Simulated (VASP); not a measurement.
# SrMg (R-3m) in VASP: a series of runs, part 2 of 2

VASP 6.6.1. The steps go on from the part before.

**3. Single point, r2SCAN**

POSCAR

```
SrMg
1.0
    3.9490551022     -0.4225926124     -0.4225926124
   -0.4225926124      3.9490551022     -0.4225926124
   -0.4225926124     -0.4225926124      3.9490551022
Sr Mg
1 1
Direct
    0.5000000000      0.5000000000      0.5000000000
    0.0000000000      0.0000000000      0.0000000000
```

INCAR.step1

```
PREC     = Accurate       # precision mode
ENCUT    = 520            # plane-wave cutoff, eV
ISMEAR   = 0              # smearing method
SIGMA    = 0.15           # smearing width, eV
LREAL    = False          # projectors in reciprocal space
LASPH    = True           # aspherical terms in the spheres
NELM     = 100            # most SCF steps
NBANDS   = 13             # bands
GGA      = PE             # functional
ALGO     = Normal         # electronic algorithm
EDIFF    = 1E-4           # SCF threshold, eV
LWAVE    = True           # write WAVECAR
LCHARG   = False          # write CHGCAR
```

INCAR.step2

```
PREC     = Accurate       # precision mode
ENCUT    = 520            # plane-wave cutoff, eV
EDIFF    = 1E-7           # SCF threshold, eV
ISMEAR   = 0              # smearing method
SIGMA    = 0.15           # smearing width, eV
LREAL    = False          # projectors in reciprocal space
LASPH    = True           # aspherical terms in the spheres
NELM     = 100            # most SCF steps
ALGO     = Normal         # electronic algorithm
ISIF     = 2              # what is computed and relaxed
LWAVE    = False          # write WAVECAR
LCHARG   = False          # write CHGCAR
METAGGA  = R2SCAN         # meta-GGA
LMIXTAU  = True         
NBANDS   = 13             # bands
ISTART   = 1
```

KPOINTS

```
regular mesh
0
Gamma
  14 14 14
```

Potentials or basis: VASP PAW PBE potentials, release 64 (Sr_sv, Mg).

Run with:

```console
$ cat potpaw_PBE.64/Sr_sv/POTCAR potpaw_PBE.64/Mg/POTCAR > POTCAR
$ cp INCAR.step1 INCAR
$ mpirun -np 1 vasp_std > vasp.out
$ cp INCAR.step2 INCAR
$ mpirun -np 1 vasp_std > vasp.out
```

OUTCAR:

```text
PREC = Accurate
   ENCUT = 520
   EDIFF = 1E-7
   ISMEAR = 0
   LREAL = False
   LASPH = True
   NELM = 100
   ISIF = 2
   METAGGA = R2SCAN
   ISTART = 1

 ion  position               nearest neighbor table
   1  0.500  0.500  0.500-   2 2.69   2 2.69   2 3.68   2 3.68   2 3.68   2 3.68   2 3.68   2 3.68

   2  0.000  0.000  0.000-   1 2.69   1 2.69   1 3.68   1 3.68   1 3.68   1 3.68   1 3.68   1 3.68

  LATTYP: Found a trigonal (rhomboedric) cell.
 ALAT       =     3.9940211858
[... 577 lines left out ...]

  FORCE on cell =-STRESS in cart. coord.  units (eV):
  Direction    XX          YY          ZZ          XY          YZ          ZX
  --------------------------------------------------------------------------------------
  -------------------------------------------------------------------------------------
  Total        3.2776291      3.2776291      3.2776291      3.9316767      3.9316767      3.9316767
  in kB       88.5271665     88.5271665     88.5271665    106.1926747    106.1926747    106.1926747
  external PRESSURE =      88.5271665 kB  Pullay stress =       0.0000000 kB

 VOLUME and BASIS-vectors are now :
 -----------------------------------------------------------------------------
  energy-cutoff  :      520.00
  volume of cell :       59.32
      direct lattice vectors                 reciprocal lattice vectors
     3.949055102 -0.422592612 -0.422592612     0.259890620  0.031143917  0.031143917
    -0.422592612  3.949055102 -0.422592612     0.031143917  0.259890620  0.031143917
    -0.422592612 -0.422592612  3.949055102     0.031143917  0.031143917  0.259890620

 POSITION                                       TOTAL-FORCE (eV/Angst)
 -----------------------------------------------------------------------------------
      1.55193      1.55193      1.55193        -0.000000     -0.000000      0.000000
      0.00000      0.00000      0.00000         0.000000      0.000000     -0.000000
 -----------------------------------------------------------------------------------
    total drift:                               -0.000000      0.000000      0.000000

  FREE ENERGIE OF THE ION-ELECTRON SYSTEM (eV)
  ---------------------------------------------------
  free  energy   TOTEN  =       -17.8940068269 eV

  energy  without entropy=      -17.8803113877  energy(sigma->0) =      -17.88715911
```

It took 5.2 min on 1 thread of Intel Xeon 6975P-C (Granite Rapids), shared host; peak memory 0.37 GiB.

What came out:

```
Free energy            : -17.8940 eV
Pressure               : 8.9 GPa
Band gap on the k mesh : zero (bands 6 and 7 overlap by 1.90 eV)
```

Caveat: the cell stands under pressure; the PAW data sets were made with another functional, which shifts forces and pressure a little.

**4. Single point, r2SCAN**

POSCAR

```
SrMg
1.0
    3.9532841123      0.4753215502      0.4753215502
    0.4753215502      3.9532841123      0.4753215502
    0.4753215502      0.4753215502      3.9532841123
Sr Mg
1 1
Direct
    0.5000000000      0.5000000000      0.5000000000
    0.0000000000      0.0000000000      0.0000000000
```

INCAR.step1

```
SYSTEM = SrMg
ALGO = Normal ; EDIFF = 1E-4
ENCUT = 520 ; GGA = PE
ISMEAR = 0 ; LASPH = .TRUE.
LCHARG = .FALSE. ; LREAL = .FALSE.
LWAVE = .TRUE. ; NBANDS = 13
NELM = 100 ; PREC = Accurate
SIGMA = 0.15
```

INCAR.step2

```
SYSTEM = SrMg
ALGO = Normal ; EDIFF = 1E-7
ENCUT = 520 ; ISIF = 2
ISMEAR = 0 ; ISTART = 1
LASPH = .TRUE. ; LCHARG = .FALSE.
LMIXTAU = .TRUE. ; LREAL = .FALSE.
LWAVE = .FALSE. ; METAGGA = R2SCAN
NBANDS = 13 ; NELM = 100
PREC = Accurate ; SIGMA = 0.15
```

KPOINTS

```
k-points
0
G
  14 14 14
  0 0 0
```

Run with:

```console
$ cat potpaw_PBE.64/Sr_sv/POTCAR potpaw_PBE.64/Mg/POTCAR > POTCAR
$ cp INCAR.step1 INCAR
$ mpirun -np 1 vasp_std > vasp.out
$ cp INCAR.step2 INCAR
$ mpirun -np 1 vasp_std > vasp.out
```

Wall time 5.2 min (1 thread of Intel Xeon 6975P-C (Granite Rapids), shared host); peak memory 0.37 GiB.

The run converged. Its results:

* Free energy: -18.4215 eV
* Pressure: 9.1 GPa
* Band gap on the k mesh: zero (bands 6 and 7 overlap by 1.72 eV)

Stress tensor (GPa, compression positive):
```
 9.14 -3.76 -3.76
-3.76  9.14 -3.76
-3.76 -3.76  9.14
```

Levels at points of the mesh, in eV from the Fermi level:
```
           k point  band 4  band 5  band 6  band 7  band 8  band 9
(0.00, 0.00, 0.00)  -18.40   -5.63    1.05    1.05    4.04    4.04
(0.50, 0.00, 0.00)  -18.42   -2.74   -2.57    0.90    3.14    3.51
(0.50, 0.50, 0.00)  -18.43   -2.70   -0.62    0.18    1.20    3.62
(0.50, 0.50, 0.50)  -18.58   -1.83   -0.30   -0.30   -0.23    3.79
```

Caveat: the cell stands under pressure; the PAW data sets were made with another functional, which shifts forces and pressure a little.

**5. Single point, r2SCAN**

POSCAR

```
SrMg
1.0
    4.0074331231     -0.6165281728     -0.6165281728
   -0.6165281728      4.0074331231     -0.6165281728
   -0.6165281728     -0.6165281728      4.0074331231
Sr Mg
1 1
Direct
    0.5000000000      0.5000000000      0.5000000000
    0.0000000000      0.0000000000      0.0000000000
```

INCAR.step1

```
SYSTEM = SrMg
PREC = Accurate
ENCUT = 520
ISMEAR = 0
SIGMA = 0.15
LREAL = .FALSE.
LASPH = .TRUE.
NELM = 60
NBANDS = 13
GGA = PE
ALGO = Normal
EDIFF = 1E-4
LWAVE = .TRUE.
LCHARG = .FALSE.
```

INCAR.step2

```
SYSTEM = SrMg
PREC = Accurate
ENCUT = 520
EDIFF = 1E-7
ISMEAR = 0
SIGMA = 0.15
LREAL = .FALSE.
LASPH = .TRUE.
NELM = 60
ALGO = Normal
ISIF = 2
LWAVE = .FALSE.
LCHARG = .TRUE.
METAGGA = R2SCAN
LMIXTAU = .TRUE.
LELF = .TRUE.
LVHAR = .TRUE.
NBANDS = 13
ISTART = 1
```

KPOINTS

```
regular mesh
0
G
  14 14 14
  0 0 0
```

Run with:

```console
$ cat potpaw_PBE.64/Sr_sv/POTCAR potpaw_PBE.64/Mg/POTCAR > POTCAR
$ cp INCAR.step1 INCAR
$ mpirun -np 1 vasp_std > vasp.out
$ cp INCAR.step2 INCAR
$ mpirun -np 1 vasp_std > vasp.out
```

Run time: 4.2 min. Hardware: 1 thread of Intel Xeon 6975P-C (Granite Rapids), shared host; peak memory 0.39 GiB.

It converged, with:

| Property | Result |
| --- | --- |
| Free energy | -16.0699 eV |
| Pressure | 13.1 GPa |
| Band gap on the k mesh | zero (bands 6 and 7 overlap by 2.12 eV) |

Stress tensor (GPa, compression positive):
```
13.07 19.16 19.16
19.16 13.07 19.16
19.16 19.16 13.07
```

Levels at points of the mesh, in eV from the Fermi level:
```
           k point  band 2  band 3  band 4  band 5  band 6  band 7  band 8  band 9  band 10  band 11
(0.00, 0.00, 0.00)  -19.76  -18.87  -18.87   -5.27    1.27    1.27    2.15    3.80     3.80     5.00
(0.50, 0.00, 0.00)  -19.89  -19.00  -18.87   -2.21   -2.07    0.85    1.85    3.94     4.14     5.01
(0.50, 0.50, 0.00)  -19.80  -19.09  -18.91   -2.63   -0.98    0.61    2.30    2.95     3.12     5.94
(0.50, 0.50, 0.50)  -19.88  -19.04  -19.04   -1.49   -1.49    1.10    1.45    2.98     2.98     5.58
```

Caveat: the cell stands under pressure; the PAW data sets were made with another functional, which shifts forces and pressure a little.

**6. Summary**

```tsv
cell	gap on the mesh (eV)	pressure (GPa)
a = 4.255 Å, angles 109.5°, 2 atoms	none	23.5
a = 3.994 Å, angles 101.4°, 2 atoms	none	8.9
a = 4.010 Å, angles 75.7°, 2 atoms	none	9.1
a = 4.101 Å, angles 105.7°, 2 atoms	none	13.1
```

Alike in all rows: task single point; level r2SCAN; potentials or basis VASP PAW PBE potentials, release 64 (Sr_sv, Mg); no spin polarisation; k mesh 14 × 14 × 14; cutoff (eV) 520; smearing gaussian 0.15 eV.

Caveats: the cell stands under pressure; the PAW data sets were made with another functional, which shifts forces and pressure a little.

Total energies depend on the potentials used, so only differences within one code and one set of settings carry meaning.
